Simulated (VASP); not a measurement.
# MgO (P-6m2) in VASP: single point with PBEsol

Aim: the single point of MgO with PBEsol.

All numbers are computed with VASP 6.6.1; they aren't measurements. Logs are shortened: lines on timing, memory, paths and dates and some standing lists are left out, and cuts for length are marked.

### 1 The cell of the first run

Symmetry: P-6m2, No. 187, hexagonal system. Conventional cell: a = 2.924 Å, b = 2.924 Å, c = 2.671 Å, α = 90.00°, β = 90.00°, γ = 120.00°. Around Mg (site symmetry -6m2) lie 6 O at 2.15 Å. Around O (site symmetry -6m2) lie 6 Mg at 2.15 Å.

Measurements of this composition are mostly on another form, of space group No. 225.

### 2 Single point, PBEsol (strain hydro of +0.005)

INCAR

```
SYSTEM = MgO
ALGO = Normal ; EDIFF = 1E-6
ENCUT = 520 ; GGA = PS
ISIF = 2 ; ISMEAR = 0
LASPH = .TRUE. ; LCHARG = .FALSE.
LREAL = .FALSE. ; LWAVE = .FALSE.
NBANDS = 11 ; NELM = 80
PREC = Accurate ; SIGMA = 0.01
```

KPOINTS

```
k-points
0
G
  6 6 6
  0 0 0
```

POSCAR

```
MgO
1.0
    2.9239388714      0.0000000000      0.0000000000
   -1.4619694357      2.5322053417      0.0000000000
    0.0000000000      0.0000000000      2.6707836740
Mg O
1 1
Direct
    0.0000000000      0.0000000000      0.0000000000
    0.3333333333      0.6666666667      0.5000000000
```

Potentials or basis: VASP PAW PBE potentials, release 64 (Mg, O).

Started as:

```sh
$ cat potpaw_PBE.64/Mg/POTCAR potpaw_PBE.64/O/POTCAR > POTCAR
$ mpirun -np 1 vasp_std > vasp.out
```

OUTCAR:

```text
SYSTEM = MgO
   EDIFF = 1E-6
   ENCUT = 520
   GGA = PS
   ISIF = 2
   ISMEAR = 0
   LASPH = .TRUE.
   LREAL = .FALSE.
   NELM = 80
   PREC = Accurate

 ion  position               nearest neighbor table
   1  0.000  0.000  0.000-   2 2.15   2 2.15   2 2.15   2 2.15   2 2.15   2 2.15
   2  0.333  0.667  0.500-   1 2.15   1 2.15   1 2.15   1 2.15   1 2.15   1 2.15

  LATTYP: Found a hexagonal cell.
 ALAT       =     2.9239388714
 C/A-ratio  =     0.9134198051

  Lattice vectors:

 A1 = (   2.9239388714,   0.0000000000,   0.0000000000)
 A2 = (  -1.4619694357,   2.5322053417,   0.0000000000)
 A3 = (   0.0000000000,   0.0000000000,   2.6707836740)

Analysis of symmetry for initial positions (statically):
=====================================================================
 Subroutine PRICEL returns:
 Original cell was already a primitive cell.

 Routine SETGRP: Setting up the symmetry group for a
 hexagonal supercell.

 Subroutine GETGRP returns: Found 12 space group operations
 (whereof 12 operations were pure point group operations)
 out of a pool of 24 trial point group operations.

The static configuration has the point symmetry D_3h.

Analysis of symmetry for dynamics (positions and initial velocities):
=====================================================================
 Subroutine PRICEL returns:
 Original cell was already a primitive cell.

 Routine SETGRP: Setting up the symmetry group for a
 hexagonal supercell.

 Subroutine GETGRP returns: Found 12 space group operations
 (whereof 12 operations were pure point group operations)
 out of a pool of 24 trial point group operations.

The dynamic configuration has the point symmetry D_3h.

 Subroutine INISYM returns: Found 12 space group operations
 (whereof 12 operations are pure point group operations),
 and found     1 'primitive' translations

----------------------------------------------------------------------------------------

                                     Primitive cell

  volume of cell :      19.7745

  direct lattice vectors                    reciprocal lattice vectors
     2.923938871  0.000000000  0.000000000     0.342004414  0.197456340  0.000000000
    -1.461969436  2.532205342  0.000000000     0.000000000  0.394912681  0.000000000
     0.000000000  0.000000000  2.670783674     0.000000000  0.000000000  0.374421938

  length of vectors
     2.923938871  2.923938871  2.670783674     0.394912681  0.394912681  0.374421938

  position of ions in fractional coordinates (direct lattice)
     0.000000000  0.000000000  0.000000000
     0.333333333  0.666666667  0.500000000

  ion indices of the primitive-cell ions
   primitive index   ion index
                 1           1
                 2           2

----------------------------------------------------------------------------------------

 KPOINTS: k-points

Automatic generation of k-mesh.
 Grid dimensions read from file:
 generate k-points for:    6    6    6

 Generating k-lattice:

  Cartesian coordinates                     Fractional coordinates (reciprocal lattice)
     0.057000736  0.032909390  0.000000000     0.166666667  0.000000000  0.000000000
     0.000000000  0.065818780  0.000000000     0.000000000  0.166666667  0.000000000
     0.000000000  0.000000000  0.062403656     0.000000000  0.000000000  0.166666667

  Length of vectors
     0.065818780  0.065818780  0.062403656

  Shift w.r.t. Gamma in fractional coordinates (k-lattice)
     0.000000000  0.000000000  0.000000000

 Subroutine IBZKPT returns following result:
 ===========================================

 Found     28 irreducible k-points:

 Following reciprocal coordinates:
            Coordinates               Weight
  0.000000  0.000000  0.000000      1.000000
  0.166667  0.000000  0.000000      6.000000
  0.333333 -0.000000  0.000000      6.000000
  0.500000  0.000000  0.000000      3.000000
  0.166667  0.166667  0.000000      6.000000
  0.333333  0.166667  0.000000     12.000000
[... 16 lines left out ...]
  0.166667  0.000000  0.500000      6.000000
  0.333333 -0.000000  0.500000      6.000000
 [... further k-points ...]
   k-points           NKPTS =     28   k-points in BZ     NKDIM =     28   number of bands    NBANDS=     11
   number of dos      NEDOS =    301   number of ions     NIONS =      2
   total plane-waves  NPLWV =  11520
   dimension x,y,z NGX =    24 NGY =   24 NGZ =   20
   dimension x,y,z NGXF=    48 NGYF=   48 NGZF=   40
   ions per type =               1   1
   NGX,Y,Z   is equivalent  to a cutoff of  13.65, 13.65, 12.45 a.u.
   NGXF,Y,Z  is equivalent  to a cutoff of  27.29, 27.29, 24.90 a.u.
 SYSTEM =  MgO
   PREC   = accura    normal or accurate (medium, high low for compatibility)
   ISTART =      0    job   : 0-new  1-cont  2-samecut
   ICHARG =      2    charge: 1-file 2-atom 10-const
   ISPIN  =      1    spin polarized calculation?
   LNONCOLLINEAR =      F non collinear calculations
   LSORBIT =      F    spin-orbit coupling
   LASPH  =      T    aspherical Exc in radial PAW
   ENCUT  =  520.0 eV  38.22 Ry    6.18 a.u.   5.44  5.44  4.97*2*pi/ulx,y,z
   NELM   =     80;   NELMIN=  2; NELMDL= -5     # of ELM steps
   EDIFF  = 0.1E-05   stopping-criterion for ELM
   LREAL  =      F    real-space projection
   EDIFFG = 0.1E-04   stopping-criterion for IOM
   NSW    =      0    number of steps for IOM
   IBRION =     -1    ionic relax: 0-MD 1-quasi-New 2-CG
   NFREE  =      0    steps in history (QN), initial steepest desc. (CG)
   ISIF   =      2    stress and relaxation
   ISYM   =      2    0-nonsym 1-usesym 2-fastsym
   POTIM  = 0.5000    time-step for ionic-motion
   TEBEG  =    0.0;   TEEND  =   0.0 temperature during run
   PSTRESS=    0.0 pullay stress
   NELECT =       8.0000    total number of electrons
   NUPDOWN=      -1.0000    fix difference up-down
   EMIN   =  10.00;   EMAX   =-10.00  energy-range for DOS
   EFERMI =   0.00;   METHOD = LEGACY
   ISMEAR =     0;   SIGMA  =   0.01  broadening in eV -4-tet -1-fermi 0-gaus
   EFERMI_NEDOS =   21; number of points for ismear=-14 and -15
   IALGO  =     38    algorithm
   IMIX   =      4    mixing-type and parameters
     AMIX     =   0.40;   BMIX     =  1.00
     AMIX_MAG =   1.60;   BMIX_MAG =  1.00
  volume/ion in A,a.u.               =       9.89        66.72
  Fermi-wavevector in a.u.,A,eV,Ry     =   1.210792  2.288065 19.946374  1.466017
  Thomas-Fermi vector in A             =   2.346328
   LORBIT       =      0    0 simple, 1 ext, 2 COOP (PROOUT), +10 PAW based schemes
   GGA     = PS    functional components
   LHFCALC =     F    Hartree Fock is set to
   AEXX    =    0.0000 exact exchange contribution
   IVDW    =     0    specifies the selected vdW correction
   LEPSILON=     F    determine dielectric tensor
   LRPA    =     F    only Hartree local field effects (RPA)
 non-spin polarized calculation
 Gauss-broadening in eV      SIGMA  =   0.01
  energy-cutoff  :      520.00
  volume of cell :       19.77
 maximum number of plane-waves:       549
 NGX is ok and might be reduce to    24
   NGX = 11   NGY = 11   NGZ =  9

 number of electron       7.9999995 magnetization

 Free energy of the ion-electron system (eV)
  ---------------------------------------------------
  ext. energy  EPLUGINS =         0.00000000
  ---------------------------------------------------
  free energy    TOTEN  =       -11.82044686 eV

  energy without entropy =      -11.82044686  energy(sigma->0) =      -11.82044686

 E-fermi :   3.4227     XC(G=0): -11.0149

 val. band max:        3.2745913663   @ k =   0.3333   0.3333   0.0000
 cond. band min:       6.2971775540   @ k =   0.0000   0.0000   0.0000
 fundamental gap:      3.0225861877
 Fermi energy:         3.4226686576

 k-point     1 :       0.0000    0.0000    0.0000
  band No.  band energies     occupation
      1     -14.1558      2.00000
      2       2.6754      2.00000
      3       2.6754      2.00000
      4       2.8626      2.00000
      5       6.2972      0.00000
      6      15.0098      0.00000
      7      18.8590      0.00000
      8      18.8590      0.00000
      9      23.0893      0.00000
     10      24.2143      0.00000
     11      25.8520      0.00000

 k-point     2 :       0.1667    0.0000    0.0000
  band No.  band energies     occupation
      1     -13.9124      2.00000
      2       1.1524      2.00000
      3       2.4785      2.00000
      4       2.9489      2.00000
      5       7.7049      0.00000
      6      14.8754      0.00000
      7      17.1725      0.00000
      8      19.5408      0.00000
      9      23.7362      0.00000
     10      24.4203      0.00000
     11      26.3535      0.00000

 k-point     3 :       0.3333   -0.0000    0.0000
  band No.  band energies     occupation
      1     -13.3723      2.00000
      2      -0.8642      2.00000
      3       2.1150      2.00000
      4       3.1296      2.00000
      5       9.3725      0.00000
      6      13.7847      0.00000
      7      16.8994      0.00000
      8      20.7208      0.00000
      9      22.6825      0.00000
     10      24.2855      0.00000
     11      28.4810      0.00000
[... 267 lines left out ...]
 k-point    23 :       0.1667    0.0000    0.5000
  band No.  band energies     occupation
      1     -12.8662      2.00000
      2      -1.8313      2.00000
      3       2.1890      2.00000
      4       2.9911      2.00000
      5      11.4766      0.00000
      6      12.7587      0.00000
      7      19.4033      0.00000
      8      19.6617      0.00000
      9      19.9269      0.00000
     10      22.7090      0.00000
     11      24.9667      0.00000

 k-point    24 :       0.3333   -0.0000    0.5000
  band No.  band energies     occupation
      1     -12.4903      2.00000
      2      -1.0064      2.00000
      3       0.5600      2.00000
      4       2.6154      2.00000
      5       9.8443      0.00000
      6      14.4401      0.00000
      7      17.8744      0.00000
      8      18.0195      0.00000
      9      18.8905      0.00000
     10      24.6281      0.00000
     11      24.9129      0.00000

 [... further k-points ...]

------------------------ aborting loop because EDIFF is reached ----------------------------------------

  FORCE on cell =-STRESS in cart. coord.  units (eV):
  Direction    XX          YY          ZZ          XY          YZ          ZX
  --------------------------------------------------------------------------------------
  -------------------------------------------------------------------------------------
  Total       -0.3023899     -0.3023899     -0.3784770     -0.0000000      0.0000000      0.0000000
  in kB      -24.5003325    -24.5003325    -30.6650806     -0.0000000      0.0000000      0.0000000
  external PRESSURE =     -26.5552485 kB  Pullay stress =       0.0000000 kB

 VOLUME and BASIS-vectors are now :
 -----------------------------------------------------------------------------
  energy-cutoff  :      520.00
  volume of cell :       19.77
      direct lattice vectors                 reciprocal lattice vectors
     2.923938871  0.000000000  0.000000000     0.342004414  0.197456340  0.000000000
    -1.461969436  2.532205342  0.000000000     0.000000000  0.394912681  0.000000000
     0.000000000  0.000000000  2.670783674     0.000000000  0.000000000  0.374421938

 POSITION                                       TOTAL-FORCE (eV/Angst)
 -----------------------------------------------------------------------------------
      0.00000      0.00000      0.00000         0.000000      0.000000      0.000000
     -0.00000      1.68814      1.33539        -0.000000      0.000000      0.000000
 -----------------------------------------------------------------------------------
    total drift:                                0.000000     -0.000000     -0.000000

  FREE ENERGIE OF THE ION-ELECTRON SYSTEM (eV)
  ---------------------------------------------------
  free  energy   TOTEN  =       -11.8204468609 eV

  energy  without entropy=      -11.8204468609  energy(sigma->0) =      -11.82044686
```

Run time: 2.7 s. Hardware: 1 thread of Intel Xeon 6975P-C (Granite Rapids), shared host; peak memory 0.13 GiB.

Results:

```
Free energy            : -11.8204 eV
Pressure               : -2.7 GPa
Band gap on the k mesh : 3.02 eV, indirect (least direct gap 3.43 eV)
```

Caveat: the PAW data sets were made with another functional, which shifts forces and pressure a little. A k mesh can miss the band edges.
